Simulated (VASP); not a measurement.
# Si (P2_12_12_1) in VASP: single point with PBE

Aim: the single point of Si with PBE.

Program: VASP 6.6.1. These are calculated values, not measurements. Logs are shortened: lines on timing, memory, paths and dates and some standing lists are left out, and cuts for length are marked.

### Step 1. The cell of the first run

Symmetry: P2_12_12_1, No. 19, orthorhombic system. The conventional cell has a = 3.868 Å, b = 3.868 Å, c = 5.470 Å, α = 90.00°, β = 90.00°, γ = 90.00°. Si (site symmetry 1) has 4 Si at 2.37 to 2.38 Å within 3.1 Å.

### Step 2. Single point, PBE (atoms displaced along a vibrational mode)

The input, INCAR:

```
SYSTEM = Si
  PREC = Accurate
  ENCUT = 520
  EDIFF = 1E-7
  ISMEAR = 0
  SIGMA = 0.05
  LREAL = .False.
  LASPH = .True.
  NELM = 80
  ALGO = Normal
  ISIF = 2
  LWAVE = .False.
  LCHARG = .False.
  GGA = PE
  NBANDS = 16
```

The input, KPOINTS:

```
Automatic mesh
0
Gamma
  8 8 6
  0 0 0
```

The input, POSCAR:

```
Si
1.0
    0.0000000000     -2.7347607592     -2.7347607592
    0.0000000000      2.7347607592     -2.7347607592
    5.4695215184      0.0000000000      0.0000000000
Si
4
Direct
    0.5079281072      0.5291944823      0.0000000000
   -0.0079281072     -0.0291944823      0.5000000000
    1.0079281072      0.4708055177      0.2500000000
    0.4920718928      0.0291944823      0.7500000000
```

Potentials or basis: VASP PAW PBE potentials, release 64 (Si).

On the command line:

```bash
> cat potpaw_PBE.64/Si/POTCAR > POTCAR
> mpirun -np 1 vasp_std > vasp.out
```

OUTCAR:

```text
SYSTEM = Si
   PREC = Accurate
   ENCUT = 520
   EDIFF = 1E-7
   ISMEAR = 0
   LREAL = .False.
   LASPH = .True.
   NELM = 80
   ISIF = 2
   GGA = PE

 ion  position               nearest neighbor table
   1  0.508  0.529  0.000-   4 2.37   4 2.37   3 2.38   3 2.38
   2  0.992  0.971  0.500-   3 2.37   3 2.37   4 2.38   4 2.38
   3  0.008  0.471  0.250-   2 2.37   2 2.37   1 2.38   1 2.38
   4  0.492  0.029  0.750-   1 2.37   1 2.37   2 2.38   2 2.38

  LATTYP: Found a simple tetragonal cell.
 ALAT       =     3.8675357555
 C/A-ratio  =     1.4142135624

  Lattice vectors:

 A1 = (   0.0000000000,  -2.7347607592,  -2.7347607592)
 A2 = (   0.0000000000,   2.7347607592,  -2.7347607592)
 A3 = (   5.4695215184,   0.0000000000,   0.0000000000)

Analysis of symmetry for initial positions (statically):
=====================================================================
 Subroutine PRICEL returns:
 Original cell was already a primitive cell.

 Routine SETGRP: Setting up the symmetry group for a
 simple tetragonal supercell.

 Subroutine GETGRP returns: Found  4 space group operations
 (whereof  1 operations were pure point group operations)
 out of a pool of 16 trial point group operations.

The static configuration has the point symmetry C_1 .
 The point group associated with its full space group is D_2 .

Analysis of symmetry for dynamics (positions and initial velocities):
=====================================================================
 Subroutine PRICEL returns:
 Original cell was already a primitive cell.

 Routine SETGRP: Setting up the symmetry group for a
 simple tetragonal supercell.

 Subroutine GETGRP returns: Found  4 space group operations
 (whereof  1 operations were pure point group operations)
 out of a pool of 16 trial point group operations.

The dynamic configuration has the point symmetry C_1 .
 The point group associated with its full space group is D_2 .

 Subroutine INISYM returns: Found  4 space group operations
 (whereof  1 operations are pure point group operations),
 and found     1 'primitive' translations

----------------------------------------------------------------------------------------

                                     Primitive cell

  volume of cell :      81.8122

  direct lattice vectors                    reciprocal lattice vectors
     0.000000000 -2.734760759 -2.734760759     0.000000000 -0.182831349 -0.182831349
     0.000000000  2.734760759 -2.734760759     0.000000000  0.182831349 -0.182831349
     5.469521518  0.000000000  0.000000000     0.182831349  0.000000000  0.000000000

  length of vectors
     3.867535756  3.867535756  5.469521518     0.258562574  0.258562574  0.182831349

  position of ions in fractional coordinates (direct lattice)
     0.507928107  0.529194482  0.000000000
     0.992071893  0.970805518  0.500000000
     0.007928107  0.470805518  0.250000000
     0.492071893  0.029194482  0.750000000

  ion indices of the primitive-cell ions
   primitive index   ion index
                 1           1
                 2           2
                 3           3
                 4           4

----------------------------------------------------------------------------------------

 KPOINTS: Automatic mesh

Automatic generation of k-mesh.
 Grid dimensions read from file:
 generate k-points for:    8    8    6

 Generating k-lattice:

  Cartesian coordinates                     Fractional coordinates (reciprocal lattice)
     0.000000000 -0.022853919 -0.022853919     0.125000000  0.000000000  0.000000000
     0.000000000  0.022853919 -0.022853919     0.000000000  0.125000000  0.000000000
     0.030471892  0.000000000  0.000000000     0.000000000  0.000000000  0.166666667

  Length of vectors
     0.032320322  0.032320322  0.030471892

  Shift w.r.t. Gamma in fractional coordinates (k-lattice)
     0.000000000  0.000000000  0.000000000

 Subroutine IBZKPT returns following result:
 ===========================================

 Found    100 irreducible k-points:

 Following reciprocal coordinates:
            Coordinates               Weight
  0.000000  0.000000  0.000000      1.000000
  0.125000  0.000000  0.000000      2.000000
  0.000000  0.125000  0.000000      2.000000
  0.250000  0.000000  0.000000      2.000000
  0.000000  0.250000  0.000000      2.000000
  0.375000  0.000000  0.000000      2.000000
[... 16 lines left out ...]
  0.500000  0.375000  0.000000      2.000000
 -0.375000  0.500000  0.000000      2.000000
 [... further k-points ...]
   k-points           NKPTS =    100   k-points in BZ     NKDIM =    100   number of bands    NBANDS=     16
   number of dos      NEDOS =    301   number of ions     NIONS =      4
   total plane-waves  NPLWV =  37800
   dimension x,y,z NGX =    30 NGY =   30 NGZ =   42
   dimension x,y,z NGXF=    60 NGYF=   60 NGZF=   84
   ions per type =               4
   NGX,Y,Z   is equivalent  to a cutoff of  12.90, 12.90, 12.77 a.u.
   NGXF,Y,Z  is equivalent  to a cutoff of  25.79, 25.79, 25.53 a.u.
 SYSTEM =  Si
   PREC   = accura    normal or accurate (medium, high low for compatibility)
   ISTART =      0    job   : 0-new  1-cont  2-samecut
   ICHARG =      2    charge: 1-file 2-atom 10-const
   ISPIN  =      1    spin polarized calculation?
   LNONCOLLINEAR =      F non collinear calculations
   LSORBIT =      F    spin-orbit coupling
   LASPH  =      T    aspherical Exc in radial PAW
   ENCUT  =  520.0 eV  38.22 Ry    6.18 a.u.   7.19  7.19 10.17*2*pi/ulx,y,z
   NELM   =     80;   NELMIN=  2; NELMDL= -5     # of ELM steps
   EDIFF  = 0.1E-06   stopping-criterion for ELM
   LREAL  =      F    real-space projection
   EDIFFG = 0.1E-05   stopping-criterion for IOM
   NSW    =      0    number of steps for IOM
   IBRION =     -1    ionic relax: 0-MD 1-quasi-New 2-CG
   NFREE  =      0    steps in history (QN), initial steepest desc. (CG)
   ISIF   =      2    stress and relaxation
   ISYM   =      2    0-nonsym 1-usesym 2-fastsym
   POTIM  = 0.5000    time-step for ionic-motion
   TEBEG  =    0.0;   TEEND  =   0.0 temperature during run
   PSTRESS=    0.0 pullay stress
   NELECT =      16.0000    total number of electrons
   NUPDOWN=      -1.0000    fix difference up-down
   EMIN   =  10.00;   EMAX   =-10.00  energy-range for DOS
   EFERMI =   0.00;   METHOD = LEGACY
   ISMEAR =     0;   SIGMA  =   0.05  broadening in eV -4-tet -1-fermi 0-gaus
   EFERMI_NEDOS =   21; number of points for ismear=-14 and -15
   IALGO  =     38    algorithm
   IMIX   =      4    mixing-type and parameters
     AMIX     =   0.40;   BMIX     =  1.00
     AMIX_MAG =   1.60;   BMIX_MAG =  1.00
  volume/ion in A,a.u.               =      20.45       138.02
  Fermi-wavevector in a.u.,A,eV,Ry     =   0.950259  1.795730 12.285964  0.902993
  Thomas-Fermi vector in A             =   2.078619
   LORBIT       =      0    0 simple, 1 ext, 2 COOP (PROOUT), +10 PAW based schemes
   GGA     = PE    functional components
   LHFCALC =     F    Hartree Fock is set to
   AEXX    =    0.0000 exact exchange contribution
   IVDW    =     0    specifies the selected vdW correction
   LEPSILON=     F    determine dielectric tensor
   LRPA    =     F    only Hartree local field effects (RPA)
 non-spin polarized calculation
 Gauss-broadening in eV      SIGMA  =   0.05
  energy-cutoff  :      520.00
  volume of cell :       81.81
 maximum number of plane-waves:      2248
 NGX is ok and might be reduce to    30
   NGX = 15   NGY = 15   NGZ = 21

 number of electron      16.0000000 magnetization

 Free energy of the ion-electron system (eV)
  ---------------------------------------------------
  ext. energy  EPLUGINS =         0.00000000
  ---------------------------------------------------
  free energy    TOTEN  =       -21.63482196 eV

  energy without entropy =      -21.63482196  energy(sigma->0) =      -21.63482196

 E-fermi :   5.8808     XC(G=0):  -9.3381

 val. band max:        5.6623510909   @ k =   0.0000   0.0000   0.0000
 cond. band min:       6.2282470084   @ k =   0.3750   0.3750   0.0000
 fundamental gap:      0.5658959175
 Fermi energy:         5.8807654612

 k-point     1 :       0.0000    0.0000    0.0000
  band No.  band energies     occupation
      1      -6.1883      2.00000
      2      -2.1371      2.00000
      3      -2.0921      2.00000
      4       2.8301      2.00000
      5       2.8639      2.00000
      6       5.3904      2.00000
[... 8 lines left out ...]
     15      13.0912      0.00000
     16      13.3073      0.00000

 k-point     2 :       0.1250    0.0000    0.0000
  band No.  band energies     occupation
      1      -6.0545      2.00000
      2      -2.2080      2.00000
      3      -1.9462      2.00000
      4       2.1932      2.00000
      5       2.9456      2.00000
      6       4.6160      2.00000
[... 8 lines left out ...]
     15      12.6673      0.00000
     16      13.1881      0.00000

 k-point     3 :       0.0000    0.1250    0.0000
  band No.  band energies     occupation
      1      -6.0538      2.00000
      2      -2.1625      2.00000
      3      -1.9913      2.00000
      4       2.1600      2.00000
      5       2.9628      2.00000
      6       4.5237      2.00000
[... 8 lines left out ...]
     15      12.6482      0.00000
     16      13.1807      0.00000

 k-point     4 :       0.2500    0.0000    0.0000
  band No.  band energies     occupation
      1      -5.6585      2.00000
      2      -2.5478      2.00000
      3      -1.5098      2.00000
      4       1.4361      2.00000
      5       2.9790      2.00000
      6       3.2603      2.00000
[... 8 lines left out ...]
     15      11.9059      0.00000
     16      12.8223      0.00000
[... 324 lines left out ...]
 k-point    22 :       0.3750    0.3750    0.0000
  band No.  band energies     occupation
      1      -3.8346      2.00000
      2      -2.0530      2.00000
      3      -2.0283      2.00000
      4      -0.0813      2.00000
      5       2.2730      2.00000
      6       2.3023      2.00000
[... 8 lines left out ...]
     15      13.6160      0.00000
     16      13.6676      0.00000

 k-point    23 :       0.5000    0.3750    0.0000
  band No.  band energies     occupation
      1      -2.9882      2.00000
      2      -2.9882      2.00000
      3      -1.1280      2.00000
      4      -1.1280      2.00000
      5       2.6885      2.00000
      6       2.6885      2.00000
[... 8 lines left out ...]
     15      14.6754      0.00000
     16      14.6754      0.00000

 k-point    24 :      -0.3750    0.5000    0.0000
  band No.  band energies     occupation
      1      -2.9804      2.00000
      2      -2.9804      2.00000
      3      -1.1425      2.00000
      4      -1.1425      2.00000
      5       2.6745      2.00000
      6       2.6745      2.00000
[... 8 lines left out ...]
     15      14.7167      0.00000
     16      14.7167      0.00000

 [... further k-points ...]

------------------------ aborting loop because EDIFF is reached ----------------------------------------

  FORCE on cell =-STRESS in cart. coord.  units (eV):
  Direction    XX          YY          ZZ          XY          YZ          ZX
  --------------------------------------------------------------------------------------
  -------------------------------------------------------------------------------------
  Total       -0.2923363     -0.2598087     -0.2598087      0.0000000     -0.0887924      0.0000000
  in kB       -5.7249980     -5.0879898     -5.0879898      0.0000000     -1.7388750      0.0000000
  external PRESSURE =      -5.3003258 kB  Pullay stress =       0.0000000 kB

 VOLUME and BASIS-vectors are now :
 -----------------------------------------------------------------------------
  energy-cutoff  :      520.00
  volume of cell :       81.81
      direct lattice vectors                 reciprocal lattice vectors
     0.000000000 -2.734760759 -2.734760759     0.000000000 -0.182831349 -0.182831349
     0.000000000  2.734760759 -2.734760759     0.000000000  0.182831349 -0.182831349
     5.469521518  0.000000000  0.000000000     0.182831349  0.000000000  0.000000000

 POSITION                                       TOTAL-FORCE (eV/Angst)
 -----------------------------------------------------------------------------------
      0.00000      0.05816     -2.83628         0.100498     -0.142308      0.234876
      2.73476     -0.05816     -5.36800         0.100498      0.142308     -0.234876
      1.36738      1.26586     -1.30922        -0.100498      0.234876     -0.142308
      4.10214     -1.26586     -1.42554        -0.100498     -0.234876      0.142308
 -----------------------------------------------------------------------------------
    total drift:                                0.000000     -0.000000     -0.000000

  FREE ENERGIE OF THE ION-ELECTRON SYSTEM (eV)
  ---------------------------------------------------
  free  energy   TOTEN  =       -21.6348219565 eV

  energy  without entropy=      -21.6348219565  energy(sigma->0) =      -21.63482196
```

It took 61 s on 1 thread of AMD EPYC 9R45 (Zen 5), shared host; peak memory 0.21 GiB.

Results:

```yaml
Free_energy: -21.6348 eV
Pressure: -0.5 GPa
Largest_force: 0.292 eV/Å
Band_gap_on_the_k_mesh: 0.57 eV (least direct gap 0.72 eV)
```

Forces on the atoms (eV/Å):
```
Si   0.100 -0.142  0.235
Si   0.100  0.142 -0.235
Si  -0.100  0.235 -0.142
Si  -0.100 -0.235  0.142
```

Stress tensor (GPa, compression positive):
```
-0.57  0.00  0.00
 0.00 -0.51 -0.17
 0.00 -0.17 -0.51
```

Caveat: the cell differs from its parent crystal (atoms displaced along a vibrational mode). A k mesh can miss the band edges.
